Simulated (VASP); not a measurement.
# RbCl: thermal expansion

How fast does RbCl expand on heating, by the quasi-harmonic approximation? The start is a cell from a database of measured crystal structures.

Method: PBEsol; plane waves and PAW (Rb_sv, Cl), in VASP 6.6.1.

The database entry behind the starting cell differs from later determinations by our own check (about 0.5 % short), so it need not match the best structure at ambient conditions.

## (1) The structure

It takes space group Fm-3m (No. 225, cubic). The conventional cell has a = 6.548 Å, b = 6.548 Å, c = 6.548 Å, α = 90.00°, β = 90.00°, γ = 90.00°. Rb has 6 Cl at 3.27 Å nearest. Nearest to Cl lie 6 Rb at 3.27 Å. Farther neighbours and most contacts between anions are not listed.

Structure file:

```cif
data_structure
_symmetry_space_group_name_H-M 'Fm-3m'
_symmetry_Int_Tables_number 225
_cell_length_a 6.5480
_cell_length_b 6.5480
_cell_length_c 6.5480
_cell_angle_alpha 90.000
_cell_angle_beta 90.000
_cell_angle_gamma 90.000
_cell_volume 280.75
loop_
_atom_site_label
_atom_site_type_symbol
_atom_site_symmetry_multiplicity
_atom_site_Wyckoff_symbol
_atom_site_fract_x
_atom_site_fract_y
_atom_site_fract_z
_atom_site_occupancy
Rb1 Rb 4 a 0.00000 0.00000 0.00000 1
Cl1 Cl 4 b 0.50000 0.00000 0.00000 1
```

## (2) Relaxation

The series of volumes is laid round the static minimum, so the cell is relaxed first.

INCAR

```
SYSTEM = RbCl
PREC = Accurate
ENCUT = 400
EDIFF = 1E-07
NELM = 100
ISMEAR = 0
SIGMA = 0.05
LREAL = .FALSE.
ALGO = Normal
GGA = PS
NBANDS = 14
LORBIT = 11
LWAVE = .FALSE.
LCHARG = .FALSE.
KPAR = 12
IBRION = 2
NSW = 50
ISIF = 3
EDIFFG = -0.003
```

POSCAR

```
RbCl
1.0
    0.0000000000      3.2740000000      3.2740000000
    3.2740000000      0.0000000000      3.2740000000
    3.2740000000      3.2740000000      0.0000000000
Rb Cl
1 1
Direct
    0.0000000000      0.0000000000      0.0000000000
    0.5000000000      0.5000000000      0.5000000000
```

KPOINTS

```
Automatic mesh
0
Gamma
9 9 9
0 0 0
```

PAW data sets: Rb_sv and Cl (PBE family, release 64).

On the command line:

```sh
mpirun -np 12 vasp_std
```

What it wrote:

```text
[banner, memory and clock lines left out]
running   12 mpi-ranks, on    1 nodes
 distrk:  each k-point on    1 cores,   12 groups
 distr:  one band on    1 cores,    1 groups

 POSCAR found type information on POSCAR RbCl
 POSCAR found :  2 types and       2 ions
|                                                                             |
|           W    W    AA    RRRRR   N    N  II  N    N   GGGG   !!!           |
|           W    W   A  A   R    R  NN   N  II  NN   N  G    G  !!!           |
|           W    W  A    A  R    R  N N  N  II  N N  N  G       !!!           |
|           W WW W  AAAAAA  RRRRR   N  N N  II  N  N N  G  GGG   !            |
|           WW  WW  A    A  R   R   N   NN  II  N   NN  G    G                |
|           W    W  A    A  R    R  N    N  II  N    N   GGGG   !!!           |
|                                                                             |
|     For optimal performance we recommend to set                             |
|       NCORE = 2 up to number-of-cores-per-socket                            |
|     NCORE specifies how many cores store one orbital (NPAR=cpu/NCORE).      |
|     This setting can greatly improve the performance of VASP for DFT.       |
|     The default, NCORE=1 might be grossly inefficient on modern             |
|     multi-core architectures or massively parallel machines. Do your        |
|     Unfortunately you need to use the default for GW and RPA                |
|     calculations (for HF NCORE is supported but not extensively tested      |
|     yet).                                                                   |
|                                                                             |

|                                                                             |
|               ----> ADVICE to this user running VASP <----                  |
|                                                                             |
|     You enforced a specific xc type in the INCAR file but a different       |
|     [... a line on the potential file left out ...]
|     I HOPE YOU KNOW WHAT YOU ARE DOING!                                     |
|                                                                             |

 LDA part: xc-table for (Slater+PW92), standard interpolation
 POSCAR, INCAR and KPOINTS ok, starting setup
 FFT: planning ... GRIDC
 FFT: planning ... GRID_SOFT
 FFT: planning ... GRID
 WAVECAR not read
 entering main loop
       N       E                     dE             d eps       ncg     rms          rms(c)
DAV:   1     0.757437836856E+02    0.75744E+02   -0.59628E+03   980   0.808E+02
DAV:   2    -0.191026293708E+01   -0.77654E+02   -0.70422E+02  1428   0.163E+02
DAV:   3    -0.709078892865E+01   -0.51805E+01   -0.51445E+01  1268   0.435E+01
DAV:   4    -0.719907272262E+01   -0.10828E+00   -0.10826E+00  1400   0.684E+00
DAV:   5    -0.720066416540E+01   -0.15914E-02   -0.15914E-02  1294   0.732E-01    0.301E+00
DAV:   6    -0.690073373680E+01    0.29993E+00   -0.45105E-01  1196   0.348E+00    0.226E+00
DAV:   7    -0.688202505527E+01    0.18709E-01   -0.10346E-01  1280   0.179E+00    0.131E+00
DAV:   8    -0.689374528621E+01   -0.11720E-01   -0.15457E-02  1146   0.797E-01    0.154E-01
DAV:   9    -0.689499789716E+01   -0.12526E-02   -0.17483E-03  1298   0.227E-01    0.861E-02
DAV:  10    -0.689547460074E+01   -0.47670E-03   -0.42793E-04   998   0.131E-01    0.142E-02
DAV:  11    -0.689549919912E+01   -0.24598E-04   -0.31603E-05  1196   0.356E-02    0.107E-02
DAV:  12    -0.689550586099E+01   -0.66619E-05   -0.21643E-05  1010   0.259E-02    0.440E-03
DAV:  13    -0.689550568472E+01    0.17627E-06   -0.49426E-07  1336   0.473E-03    0.153E-03
DAV:  14    -0.689550568754E+01   -0.28153E-08   -0.21138E-07  1004   0.290E-03
   1 F= -.68955057E+01 E0= -.68955057E+01  d E =-.689551E+01
 curvature:   0.00 expect dE= 0.000E+00 dE for cont linesearch  0.000E+00
 trial: gam= 0.00000 g(F)=  0.901E-61 g(S)=  0.219E-05 ort = 0.000E+00 (trialstep = 0.100E+01)
 search vector abs. value=  0.219E-05
 reached required accuracy - stopping structural energy minimisation
```

Run time: 3.8 s. Hardware: 12 MPI ranks of Intel Xeon 6975P-C (Granite Rapids), shared host; peak memory 2.1 GiB.

Lines that name or quote the potential files are left out of all logs, and their timing lines are given in words.

From OUTCAR (step 2):

```text
ion  position               nearest neighbor table
   1  0.000  0.000  0.000-   2 3.27   2 3.27   2 3.27   2 3.27   2 3.27   2 3.27
   2  0.500  0.500  0.500-   1 3.27   1 3.27   1 3.27   1 3.27   1 3.27   1 3.27

  LATTYP: Found a face centered cubic cell.
 ALAT       =     6.5480000000

 Subroutine GETGRP returns: Found 48 space group operations
 (whereof 48 operations were pure point group operations)

The static configuration has the point symmetry O_h .

 Found     35 irreducible k-points:

   k-points           NKPTS =     35   k-points in BZ     NKDIM =     35   number of bands    NBANDS=     14

   dimension x,y,z NGX =    30 NGY =   30 NGZ =   30
   dimension x,y,z NGXF=    60 NGYF=   60 NGZF=   60

   ENCUT  =  400.0 eV  29.40 Ry    5.42 a.u.   7.55  7.55  7.55*2*pi/ulx,y,z

   NELECT =      16.0000    total number of electrons

 k-points in reciprocal lattice and weights: Automatic mesh
   0.00000000  0.00000000  0.00000000       0.001
   0.11111111  0.00000000  0.00000000       0.011
   0.22222222  0.00000000  0.00000000       0.011
   0.33333333  0.00000000  0.00000000       0.011
   0.44444444  0.00000000  0.00000000       0.011
   0.11111111  0.11111111  0.00000000       0.008
   0.22222222  0.11111111  0.00000000       0.033
   0.33333333  0.11111111  0.00000000       0.033
   0.44444444  0.11111111  0.00000000       0.033
[...]
-0.33333333  0.44444444  0.11111111       0.033
  -0.33333333  0.44444444  0.22222222       0.033

 average (electrostatic) potential at core
       1 -37.8538       2 -94.4501

 E-fermi :  -1.5880

 k-point     1 :       0.0000    0.0000    0.0000
  band No.  band energies     occupation
    ...
      4      -9.7947      2.00000
      5      -9.7947      2.00000
      6      -1.8936      2.00000
      7      -1.8936      2.00000
      8      -1.8936      2.00000
      9       2.9936      0.00000
     10       6.0189      0.00000
     11       6.0189      0.00000
     12       6.0189      0.00000
     13       7.0099      0.00000
    ...

 k-point     2 :       0.1111    0.0000    0.0000
  band No.  band energies     occupation
    ...
      4      -9.7962      2.00000
      5      -9.7910      2.00000
      6      -2.0274      2.00000
      7      -1.9391      2.00000
      8      -1.9391      2.00000
      9       3.2923      0.00000
     10       5.9142      0.00000
     11       6.1771      0.00000
     12       6.1771      0.00000
     13       7.2012      0.00000
    ...

 k-point     3 :       0.2222    0.0000    0.0000
  band No.  band energies     occupation
    ...
      4      -9.8001      2.00000
      5      -9.7818      2.00000
      6      -2.3253      2.00000
      7      -2.0503      2.00000
      8      -2.0503      2.00000
      9       4.0553      0.00000
     10       5.7882      0.00000
     11       6.6378      0.00000
     12       6.6378      0.00000
     13       7.7354      0.00000
    ...

  Total       -0.0055033     -0.0055033     -0.0055033      0.0000000      0.0000000     -0.0000000
  in kB       -0.1256236     -0.1256236     -0.1256236      0.0000000      0.0000000     -0.0000000
  external PRESSURE =      -0.1256236 kB  Pullay stress =       0.0000000 kB

  energy-cutoff  :      400.00
  volume of cell :       70.19
      direct lattice vectors                 reciprocal lattice vectors
     0.000000000  3.274000000  3.274000000    -0.152718387  0.152718387  0.152718387
     3.274000000  0.000000000  3.274000000     0.152718387 -0.152718387  0.152718387
     3.274000000  3.274000000  0.000000000     0.152718387  0.152718387 -0.152718387

 POSITION                                       TOTAL-FORCE (eV/Angst)
 -----------------------------------------------------------------------------------
      0.00000      0.00000      0.00000         0.000000     -0.000000      0.000000
      3.27400      3.27400      3.27400        -0.000000      0.000000     -0.000000
 -----------------------------------------------------------------------------------
    total drift:                                0.000000      0.000000      0.000000

  FREE ENERGIE OF THE ION-ELECTRON SYSTEM (eV)
  ---------------------------------------------------
  free  energy   TOTEN  =        -6.8955056875 eV

  energy  without entropy=       -6.8955056875  energy(sigma->0) =       -6.89550569

 reached required accuracy - stopping structural energy minimisation

 total charge
# of ion       s       p       d       tot
------------------------------------------
    1        1.938   5.356   0.024   7.318
    2        1.579   3.534   0.000   5.113
--------------------------------------------------
tot          3.517   8.891   0.024  12.431

[... 3 further parts left out ...]
```

CONTCAR:

```
RbCl
   1.00000000000000
     0.0000000000000000    3.2740000000000000    3.2740000000000000
     3.2740000000000000    0.0000000000000000    3.2740000000000000
     3.2740000000000000    3.2740000000000000    0.0000000000000000
  Rb              Cl
     1     1
Direct
     0.0000000000000000    0.0000000000000000    0.0000000000000000
     0.5000000000000000    0.5000000000000000    0.5000000000000000
```

The gap is read on the k-mesh alone, so it is an upper bound where the band edges lie off the mesh. The PAW data sets were made with PBE, which is usual practice but a small mismatch for other functionals. The run keeps the 48 symmetry operations of its start, so it cannot find a distortion of lower symmetry.

Little changed from the start: no atom moved by 0.005 Å and no cell edge by 0.1 %.

This step gave:

```yaml
electronic_steps: 14
electrons: 16
bands: 14
irreducible_k_points: 35
symmetry_operations: 48
free_energy_toten: -6.896 eV
fermi_energy: -1.588 eV
pressure: -0.01256 GPa
metallic: no
valence_top_at_k: 0, 0, 0
conduction_bottom_at_k: 0, 0, 0
least_direct_gap_at_k: 0, 0, 0
gap_on_the_k_mesh: 4.887 eV
least_direct_gap_on_the_k_mesh: 4.887 eV
```

## (3) Second relaxation

A second run rebuilds the plane-wave basis for the relaxed cell; where the first run showed a metal, it also takes Methfessel-Paxton smearing.

INCAR is that of step 2.

POSCAR is that of step 2.

KPOINTS is that of step 2.

On the command line:

```sh
mpirun -np 12 vasp_std
```

What it wrote:

```text
[banner, memory and clock lines left out]
running   12 mpi-ranks, on    1 nodes
 distrk:  each k-point on    1 cores,   12 groups
 distr:  one band on    1 cores,    1 groups

 POSCAR found type information on POSCAR RbCl
 POSCAR found :  2 types and       2 ions
 [... a notice as in an earlier step ...]

 [... a notice as in an earlier step ...]

 LDA part: xc-table for (Slater+PW92), standard interpolation
 POSCAR, INCAR and KPOINTS ok, starting setup
 FFT: planning ... GRIDC
 FFT: planning ... GRID_SOFT
 FFT: planning ... GRID
 WAVECAR not read
 entering main loop
       N       E                     dE             d eps       ncg     rms          rms(c)
[... 14 cycles as in an earlier step ...]
   1 F= -.68955057E+01 E0= -.68955057E+01  d E =-.689551E+01
 curvature:   0.00 expect dE= 0.000E+00 dE for cont linesearch  0.000E+00
 trial: gam= 0.00000 g(F)=  0.901E-61 g(S)=  0.219E-05 ort = 0.000E+00 (trialstep = 0.100E+01)
 search vector abs. value=  0.219E-05
 reached required accuracy - stopping structural energy minimisation
```

Wall time 3.8 s (12 MPI ranks); peak memory 2.1 GiB; 33 s of CPU time.

Parts of OUTCAR (step 3):

```text
The static configuration has the point symmetry O_h .

 Found     35 irreducible k-points:

   NELECT =      16.0000    total number of electrons

 E-fermi :  -1.5880

[... 21 parts as in an earlier step ...]
```

CONTCAR:

```
RbCl
   1.00000000000000
     0.0000000000000000    3.2740000000000000    3.2740000000000000
     3.2740000000000000    0.0000000000000000    3.2740000000000000
     3.2740000000000000    3.2740000000000000    0.0000000000000000
  Rb              Cl
     1     1
Direct
     0.0000000000000000    0.0000000000000000    0.0000000000000000
     0.5000000000000000    0.5000000000000000    0.5000000000000000
```

Little changed from the start: no atom moved by 0.005 Å and no cell edge by 0.1 %.

## (4) Static energy at fixed volume, volume scale 1

Each volume needs its static energy, with shape and atoms relaxed at that volume.

INCAR, as its differences from that of step 3:

```diff
@@ -3,3 +3,3 @@
 ENCUT = 400
-EDIFF = 1E-07
+EDIFF = 1E-08
 NELM = 100
@@ -16,4 +16,4 @@
 IBRION = 2
-NSW = 50
-ISIF = 3
-EDIFFG = -0.003
+NSW = 30
+ISIF = 4
+EDIFFG = -0.002
```

POSCAR is that of step 3.

KPOINTS is that of step 3.

On the command line:

```sh
mpirun -np 12 vasp_std
```

What it wrote:

```text
[... set-up lines as in an earlier step ...]
 entering main loop
       N       E                     dE             d eps       ncg     rms          rms(c)
[... 13 cycles as in an earlier step ...]
DAV:  14    -0.689550568757E+01   -0.28435E-08   -0.21166E-07  1028   0.290E-03    0.376E-04
DAV:  15    -0.689550564230E+01    0.45262E-07   -0.13650E-08   972   0.817E-04    0.226E-04
DAV:  16    -0.689550564437E+01   -0.20616E-08   -0.12121E-09   622   0.266E-04
   1 F= -.68955056E+01 E0= -.68955056E+01  d E =-.689551E+01
 curvature:   0.00 expect dE= 0.000E+00 dE for cont linesearch  0.000E+00
 trial: gam= 0.00000 g(F)=  0.147E-64 g(S)=  0.229E-33 ort = 0.000E+00 (trialstep = 0.100E+01)
 search vector abs. value=  0.100E-09
 reached required accuracy - stopping structural energy minimisation
```

Run time: 4 s. Hardware: 12 MPI ranks; peak memory 2.1 GiB.

From OUTCAR (step 4):

```text
The static configuration has the point symmetry O_h .

 Found     35 irreducible k-points:

   NELECT =      16.0000    total number of electrons

 E-fermi :  -1.5881

 k-point     1 :       0.0000    0.0000    0.0000
  band No.  band energies     occupation
    ...
      4      -9.7948      2.00000
      5      -9.7948      2.00000
      6      -1.8936      2.00000
      7      -1.8936      2.00000
      8      -1.8936      2.00000
      9       2.9935      0.00000
     10       6.0189      0.00000
     11       6.0189      0.00000
     12       6.0189      0.00000
     13       7.0099      0.00000
    ...

 k-point     2 :       0.1111    0.0000    0.0000
  band No.  band energies     occupation
    ...
      4      -9.7963      2.00000
      5      -9.7911      2.00000
      6      -2.0274      2.00000
      7      -1.9391      2.00000
      8      -1.9391      2.00000
      9       3.2923      0.00000
     10       5.9142      0.00000
     11       6.1771      0.00000
     12       6.1771      0.00000
     13       7.2012      0.00000
    ...

  Total       -0.0046110     -0.0046110     -0.0046110      0.0000000      0.0000000     -0.0000000
  in kB       -0.1052533     -0.1052533     -0.1052533      0.0000000      0.0000000     -0.0000000
  external PRESSURE =      -0.1052533 kB  Pullay stress =       0.0000000 kB

 POSITION                                       TOTAL-FORCE (eV/Angst)
 -----------------------------------------------------------------------------------
      0.00000      0.00000      0.00000         0.000000      0.000000     -0.000000
      3.27400      3.27400      3.27400         0.000000      0.000000      0.000000
 -----------------------------------------------------------------------------------
    total drift:                                0.000000      0.000000      0.000000

  FREE ENERGIE OF THE ION-ELECTRON SYSTEM (eV)
  ---------------------------------------------------
  free  energy   TOTEN  =        -6.8955056444 eV

  energy  without entropy=       -6.8955056444  energy(sigma->0) =       -6.89550564

[... 10 parts as in an earlier step ...]

[... 5 further parts left out ...]
```

CONTCAR:

```
RbCl
   1.00000000000000
     0.0000000000000000    3.2740000000000000    3.2740000000000000
     3.2740000000000000    0.0000000000000000    3.2740000000000000
     3.2740000000000000    3.2740000000000000    0.0000000000000000
  Rb              Cl
     1     1
Direct
     0.0000000000000000    0.0000000000000000    0.0000000000000000
     0.5000000000000000    0.5000000000000000    0.5000000000000000
```

Little changed from the start: no atom moved by 0.005 Å and no cell edge by 0.1 %.

This step gave:

| Quantity | Value |
| --- | --- |
| electronic steps | 16 |
| pressure | -0.01053 GPa |

(Part 1 of 5 ends here.)

[Lines on the potential files, build, host, timing and source positions are cut from VASP's logs without a mark.]

[Logs are printed without paths, hosts, clocks, repeated set-up lines and the standing remarks that a program may print on its own settings, such as how far it seeks lower states.]

[Hosts, paths, dates, database ids (printed as entryN), source tags and the programs' standing remarks are cut or masked in the printed files.]

[In band tables of VASP the shares of atoms and orbitals are scaled to a sum of 1 inside the atoms' spheres.]
